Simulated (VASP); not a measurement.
Level of theory: TPSS meta-GGA, VASP's PBE PAW potentials (set 64) (plane waves; VASP 6.6.1). For the first row: Numerical set-up: 520 eV cut-off, 7×7×7 Γ-centred mesh, Gaussian smearing of 0.050 eV, potentials K_sv Cl.

```csv
system,energy (eV/atom)
KCl (rock salt),-9.4155
K atom,-6.4946
Cl atom,-6.0653
```

Atoms are spin-polarised in a large box without symmetry, with the spin fixed by Hund's rule, and may not be in the lowest state of each functional; no zero-point energy is added.

Task: What is the cohesive energy per atom of KCl?

Result: The references average (1×(-6.4946) + 1×(-6.0653))/2 = -6.2799 eV, so the cohesive energy is -6.2799 − (-9.4155) = 3.136 eV/atom. Measured: 3.370 eV/atom at 0 K (as given by Klaus Doll et al., Physical review. B, Condensed matter (1997), arXiv:cond-mat/9707218; zero-point energy (Debye estimate) added; relative to neutral atoms).
